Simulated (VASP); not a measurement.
# ScCu2 (I4/mmm) in VASP: further runs

The runs below take ScCu2 through single point, with PBEsol.

Program: VASP 6.6.1. These are calculated values, not measurements. Logs are shortened: lines on timing, memory, paths and dates and some standing lists are left out, and cuts for length are marked.

## Step 1: The cell of the first run

Symmetry: I4/mmm, No. 139, tetragonal system. Conventional cell: a = 3.262 Å, b = 3.262 Å, c = 8.123 Å, α = 90.00°, β = 90.00°, γ = 90.00°. Sc (site symmetry 4/mmm) has 10 Cu at 2.65 to 2.71 Å and 4 Sc at 3.26 Å within 3.5 Å. Cu (site symmetry 4mm) has 9 Cu at 2.62 to 3.26 Å and 5 Sc at 2.65 to 2.71 Å within 3.4 Å.

## Step 2: Single point, PBEsol (uniaxial strain along c: -1.5 %)

INCAR reads:

```
PREC = Accurate ; ENCUT = 520
EDIFF = 1E-6 ; ISMEAR = 0
SIGMA = 0.1 ; LREAL = F
LASPH = T ; NELM = 100
ALGO = Fast ; ISIF = 2
LWAVE = F ; LCHARG = F
GGA = PS ; NBANDS = 42
```

KPOINTS reads:

```
Automatic mesh
0
Gamma
  12 12 6
```

POSCAR reads:

```
ScCu2
1.0
    3.2622777817      0.0000000000      0.0000000000
    0.0000000000      3.2622777817      0.0000000000
    0.0000000000      0.0000000000      8.1225195752
Sc Cu
2 4
Direct
    0.0000000000      0.0000000000      0.0000000000
    0.5000000000      0.5000000000      0.5000000000
    0.5000000000      0.5000000000      0.1741379425
    0.0000000000      0.0000000000      0.3258620575
    0.0000000000      0.0000000000      0.6741379425
    0.5000000000      0.5000000000      0.8258620575
```

Potentials or basis: VASP PAW PBE potentials, release 64 (Sc_sv, Cu).

Run with:

```
> cat potpaw_PBE.64/Sc_sv/POTCAR potpaw_PBE.64/Cu/POTCAR > POTCAR
> mpirun -np 1 vasp_std > vasp.out
```

OUTCAR:

```text
PREC = Accurate
   ENCUT = 520
   EDIFF = 1E-6
   ISMEAR = 0
   LREAL = F
   LASPH = T
   NELM = 100
   ISIF = 2
   GGA = PS

 ion  position               nearest neighbor table
   1  0.000  0.000  0.000-   4 2.65   5 2.65   3 2.71   6 2.71   3 2.71   6 2.71   3 2.71   6 2.71
                             3 2.71   6 2.71
   2  0.500  0.500  0.500-   3 2.65   6 2.65   5 2.71   4 2.71   4 2.71   5 2.71   4 2.71   5 2.71
                             4 2.71   5 2.71
   3  0.500  0.500  0.174-   4 2.62   4 2.62   4 2.62   4 2.62   2 2.65   1 2.71   1 2.71   1 2.71
                             1 2.71
   4  0.000  0.000  0.326-   3 2.62   3 2.62   3 2.62   3 2.62   1 2.65   2 2.71   2 2.71   2 2.71
                             2 2.71
   5  0.000  0.000  0.674-   6 2.62   6 2.62   6 2.62   6 2.62   1 2.65   2 2.71   2 2.71   2 2.71
                             2 2.71
   6  0.500  0.500  0.826-   5 2.62   5 2.62   5 2.62   5 2.62   2 2.65   1 2.71   1 2.71   1 2.71
                             1 2.71

  LATTYP: Found a simple tetragonal cell.
 ALAT       =     3.2622777817
 C/A-ratio  =     2.4898307620

  Lattice vectors:

 A1 = (   3.2622777817,   0.0000000000,   0.0000000000)
 A2 = (   0.0000000000,   3.2622777817,   0.0000000000)
 A3 = (   0.0000000000,   0.0000000000,   8.1225195752)

Analysis of symmetry for initial positions (statically):
=====================================================================
 Subroutine PRICEL returns following result:

  LATTYP: Found a body centered tetragonal cell.
 ALAT       =     3.2622777817
 C/A-ratio  =     2.4898307620

  Lattice vectors:

 A1 = (  -1.6311388909,   1.6311388909,   4.0612597876)
 A2 = (   1.6311388909,  -1.6311388909,   4.0612597876)
 A3 = (   1.6311388909,   1.6311388909,  -4.0612597876)

   2 primitive cells build up your supercell.

 Routine SETGRP: Setting up the symmetry group for a
 simple tetragonal supercell.

 Subroutine GETGRP returns: Found 16 space group operations
 (whereof 16 operations were pure point group operations)
 out of a pool of 16 trial point group operations.

The static configuration has the point symmetry D_4h.

Analysis of symmetry for dynamics (positions and initial velocities):
=====================================================================
 Subroutine PRICEL returns following result:

  LATTYP: Found a body centered tetragonal cell.
 ALAT       =     3.2622777817
 C/A-ratio  =     2.4898307620

  Lattice vectors:

 A1 = (  -1.6311388909,   1.6311388909,   4.0612597876)
 A2 = (   1.6311388909,  -1.6311388909,   4.0612597876)
 A3 = (   1.6311388909,   1.6311388909,  -4.0612597876)

   2 primitive cells build up your supercell.

 Routine SETGRP: Setting up the symmetry group for a
 simple tetragonal supercell.

 Subroutine GETGRP returns: Found 16 space group operations
 (whereof 16 operations were pure point group operations)
 out of a pool of 16 trial point group operations.

The dynamic configuration has the point symmetry D_4h.

 Subroutine INISYM returns: Found 16 space group operations
 (whereof 16 operations are pure point group operations),
 and found     2 'primitive' translations

----------------------------------------------------------------------------------------

                                     Primitive cell

  volume of cell :      43.2218

  direct lattice vectors                    reciprocal lattice vectors
    -1.631138891  1.631138891  4.061259788     0.000000000  0.306534289  0.123114508
     1.631138891 -1.631138891  4.061259788     0.306534289  0.000000000  0.123114508
     1.631138891  1.631138891 -4.061259788     0.306534289  0.306534289  0.000000000

  length of vectors
     4.670659399  4.670659399  4.670659399     0.330333850  0.330333850  0.433504949

  position of ions in fractional coordinates (direct lattice)
     0.000000000  0.000000000  0.000000000
     0.674137943  0.674137943  0.000000000
     0.325862057  0.325862057  0.000000000

  ion indices of the primitive-cell ions
   primitive index   ion index
                 1           1
                 2           5
                 3           4

----------------------------------------------------------------------------------------

 KPOINTS: Automatic mesh

Automatic generation of k-mesh.
 Grid dimensions read from file:
 generate k-points for:   12   12    6

 Generating k-lattice:

  Cartesian coordinates                     Fractional coordinates (reciprocal lattice)
     0.025544524  0.000000000  0.000000000     0.083333333  0.000000000  0.000000000
     0.000000000  0.025544524  0.000000000     0.000000000  0.083333333  0.000000000
     0.000000000  0.000000000  0.020519085     0.000000000  0.000000000  0.166666667

  Length of vectors
     0.025544524  0.025544524  0.020519085

  Shift w.r.t. Gamma in fractional coordinates (k-lattice)
     0.000000000  0.000000000  0.000000000

 Subroutine IBZKPT returns following result:
 ===========================================

 Found    112 irreducible k-points:

 Following reciprocal coordinates:
            Coordinates               Weight
  0.000000  0.000000  0.000000      1.000000
  0.083333  0.000000  0.000000      4.000000
  0.166667  0.000000  0.000000      4.000000
  0.250000  0.000000  0.000000      4.000000
  0.333333  0.000000  0.000000      4.000000
  0.416667  0.000000  0.000000      4.000000
[... 16 lines left out ...]
  0.333333  0.333333  0.000000      4.000000
  0.416667  0.333333  0.000000      8.000000
 [... further k-points ...]
   k-points           NKPTS =    112   k-points in BZ     NKDIM =    112   number of bands    NBANDS=     42
   number of dos      NEDOS =    301   number of ions     NIONS =      6
   total plane-waves  NPLWV =  34560
   dimension x,y,z NGX =    24 NGY =   24 NGZ =   60
   dimension x,y,z NGXF=    48 NGYF=   48 NGZF=  120
   ions per type =               2   4
   NGX,Y,Z   is equivalent  to a cutoff of  12.23, 12.23, 12.28 a.u.
   NGXF,Y,Z  is equivalent  to a cutoff of  24.46, 24.46, 24.56 a.u.
 SYSTEM =  unknown system
   PREC   = accura    normal or accurate (medium, high low for compatibility)
   ISTART =      0    job   : 0-new  1-cont  2-samecut
   ICHARG =      2    charge: 1-file 2-atom 10-const
   ISPIN  =      1    spin polarized calculation?
   LNONCOLLINEAR =      F non collinear calculations
   LSORBIT =      F    spin-orbit coupling
   LASPH  =      T    aspherical Exc in radial PAW
   ENCUT  =  520.0 eV  38.22 Ry    6.18 a.u.   6.07  6.07 15.10*2*pi/ulx,y,z
   NELM   =    100;   NELMIN=  2; NELMDL= -5     # of ELM steps
   EDIFF  = 0.1E-05   stopping-criterion for ELM
   LREAL  =      F    real-space projection
   EDIFFG = 0.1E-04   stopping-criterion for IOM
   NSW    =      0    number of steps for IOM
   IBRION =     -1    ionic relax: 0-MD 1-quasi-New 2-CG
   NFREE  =      0    steps in history (QN), initial steepest desc. (CG)
   ISIF   =      2    stress and relaxation
   ISYM   =      2    0-nonsym 1-usesym 2-fastsym
   POTIM  = 0.5000    time-step for ionic-motion
   TEBEG  =    0.0;   TEEND  =   0.0 temperature during run
   PSTRESS=    0.0 pullay stress
   NELECT =      66.0000    total number of electrons
   NUPDOWN=      -1.0000    fix difference up-down
   EMIN   =  10.00;   EMAX   =-10.00  energy-range for DOS
   EFERMI =   0.00;   METHOD = LEGACY
   ISMEAR =     0;   SIGMA  =   0.10  broadening in eV -4-tet -1-fermi 0-gaus
   EFERMI_NEDOS =   21; number of points for ismear=-14 and -15
   IALGO  =     68    algorithm
   IMIX   =      4    mixing-type and parameters
     AMIX     =   0.40;   BMIX     =  1.00
     AMIX_MAG =   1.60;   BMIX_MAG =  1.00
  volume/ion in A,a.u.               =      14.41        97.22
  Fermi-wavevector in a.u.,A,eV,Ry     =   1.496277  2.827553 30.461324  2.238844
  Thomas-Fermi vector in A             =   2.608314
   LORBIT       =      0    0 simple, 1 ext, 2 COOP (PROOUT), +10 PAW based schemes
   GGA     = PS    functional components
   LHFCALC =     F    Hartree Fock is set to
   AEXX    =    0.0000 exact exchange contribution
   IVDW    =     0    specifies the selected vdW correction
   LEPSILON=     F    determine dielectric tensor
   LRPA    =     F    only Hartree local field effects (RPA)
 non-spin polarized calculation
 RMM-DIIS sequential band-by-band and
 Gauss-broadening in eV      SIGMA  =   0.10
  energy-cutoff  :      520.00
  volume of cell :       86.44
 maximum number of plane-waves:      2360
   NGX = 13   NGY = 13   NGZ = 31

 number of electron      65.9999890 magnetization

 Free energy of the ion-electron system (eV)
  ---------------------------------------------------
  ext. energy  EPLUGINS =         0.00000000
  ---------------------------------------------------
  free energy    TOTEN  =       -31.92272478 eV

  energy without entropy =      -31.90899548  energy(sigma->0) =      -31.91586013

 E-fermi :   6.4107     XC(G=0): -12.0536

 val. band max:        6.3845519179   @ k =   0.3333   0.2500   0.3333
 cond. band min:       6.4126004187   @ k =   0.4167   0.0000   0.0000
 fundamental gap:      0.0280485008
 Fermi energy:         6.4107318253

 k-point     1 :       0.0000    0.0000    0.0000
  band No.  band energies     occupation
      1     -42.5717      2.00000
      2     -42.5706      2.00000
      3     -21.3784      2.00000
      4     -21.3583      2.00000
      5     -21.2177      2.00000
      6     -21.2177      2.00000
[... 34 lines left out ...]
     41       9.9015      0.00000
     42      12.0403      0.00000

 k-point     2 :       0.0833    0.0000    0.0000
  band No.  band energies     occupation
      1     -42.5702      2.00000
      2     -42.5692      2.00000
      3     -21.3759      2.00000
      4     -21.3566      2.00000
      5     -21.2342      2.00000
      6     -21.2341      2.00000
[... 34 lines left out ...]
     41       9.6673      0.00000
     42       9.8436      0.00000

 k-point     3 :       0.1667    0.0000    0.0000
  band No.  band energies     occupation
      1     -42.5660      2.00000
      2     -42.5652      2.00000
      3     -21.3692      2.00000
      4     -21.3519      2.00000
      5     -21.2790      2.00000
      6     -21.2787      2.00000
[... 34 lines left out ...]
     41       9.6755      0.00000
     42       9.8303      0.00000

 k-point     4 :       0.2500    0.0000    0.0000
  band No.  band energies     occupation
      1     -42.5604      2.00000
      2     -42.5597      2.00000
      3     -21.3598      2.00000
      4     -21.3458      2.00000
      5     -21.3395      2.00000
      6     -21.3392      2.00000
[... 844 lines left out ...]
     41       9.9577      0.00000
     42       9.9650      0.00000

 k-point    23 :       0.3333    0.3333    0.0000
  band No.  band energies     occupation
      1     -42.5385      2.00000
      2     -42.5382      2.00000
      3     -21.3789      2.00000
      4     -21.3779      2.00000
      5     -21.3733      2.00000
      6     -21.3725      2.00000
[... 34 lines left out ...]
     41       9.8823      0.00000
     42      10.0848      0.00000

 k-point    24 :       0.4167    0.3333    0.0000
  band No.  band energies     occupation
      1     -42.5345      2.00000
      2     -42.5343      2.00000
      3     -21.4175      2.00000
      4     -21.4173      2.00000
      5     -21.3699      2.00000
      6     -21.3698      2.00000
[... 34 lines left out ...]
     41       9.8396      0.00000
     42       9.9258      0.00000

 [... further k-points ...]

------------------------ aborting loop because EDIFF is reached ----------------------------------------

  FORCE on cell =-STRESS in cart. coord.  units (eV):
  Direction    XX          YY          ZZ          XY          YZ          ZX
  --------------------------------------------------------------------------------------
  -------------------------------------------------------------------------------------
  Total        0.4401666      0.4401666      1.6785174      0.0000000      0.0000000      0.0000000
  in kB        8.1582135      8.1582135     31.1102702      0.0000000      0.0000000      0.0000000
  external PRESSURE =      15.8088991 kB  Pullay stress =       0.0000000 kB

 VOLUME and BASIS-vectors are now :
 -----------------------------------------------------------------------------
  energy-cutoff  :      520.00
  volume of cell :       86.44
      direct lattice vectors                 reciprocal lattice vectors
     3.262277782  0.000000000  0.000000000     0.306534289  0.000000000  0.000000000
     0.000000000  3.262277782  0.000000000     0.000000000  0.306534289  0.000000000
     0.000000000  0.000000000  8.122519575     0.000000000  0.000000000  0.123114508

 POSITION                                       TOTAL-FORCE (eV/Angst)
 -----------------------------------------------------------------------------------
      0.00000      0.00000      0.00000         0.000000      0.000000      0.000000
      1.63114      1.63114      4.06126         0.000000      0.000000      0.000000
      1.63114      1.63114      1.41444        -0.000000     -0.000000     -0.066457
      0.00000      0.00000      2.64682         0.000000     -0.000000      0.066457
      0.00000      0.00000      5.47570         0.000000     -0.000000     -0.066457
      1.63114      1.63114      6.70808         0.000000     -0.000000      0.066457
 -----------------------------------------------------------------------------------
    total drift:                                0.000000     -0.000000      0.000000

  FREE ENERGIE OF THE ION-ELECTRON SYSTEM (eV)
  ---------------------------------------------------
  free  energy   TOTEN  =       -31.9227247807 eV

  energy  without entropy=      -31.9089954766  energy(sigma->0) =      -31.91586013
```

Wall time 11 min (1 thread of Intel Xeon 8259CL, shared host); peak memory 0.42 GiB.

Results:

| Property | Result |
| --- | --- |
| Free energy | -31.9227 eV |
| Pressure | 1.6 GPa |
| Largest force | 0.066 eV/Å |
| Band gap on the k mesh | zero (bands 33 and 34 overlap by 2.06 eV) |

Forces on the atoms (eV/Å):
```
Sc   0.000  0.000  0.000
Sc   0.000  0.000  0.000
Cu   0.000  0.000 -0.066
Cu   0.000  0.000  0.066
Cu   0.000  0.000 -0.066
Cu   0.000  0.000  0.066
```

Stress tensor (GPa, compression positive):
```
0.82 0.00 0.00
0.00 0.82 0.00
0.00 0.00 3.11
```

Caveat: the cell differs from its parent crystal (uniaxial strain along c: -1.5 %); the PAW data sets were made with another functional, which shifts forces and pressure a little.

[end of part 1 of 2]
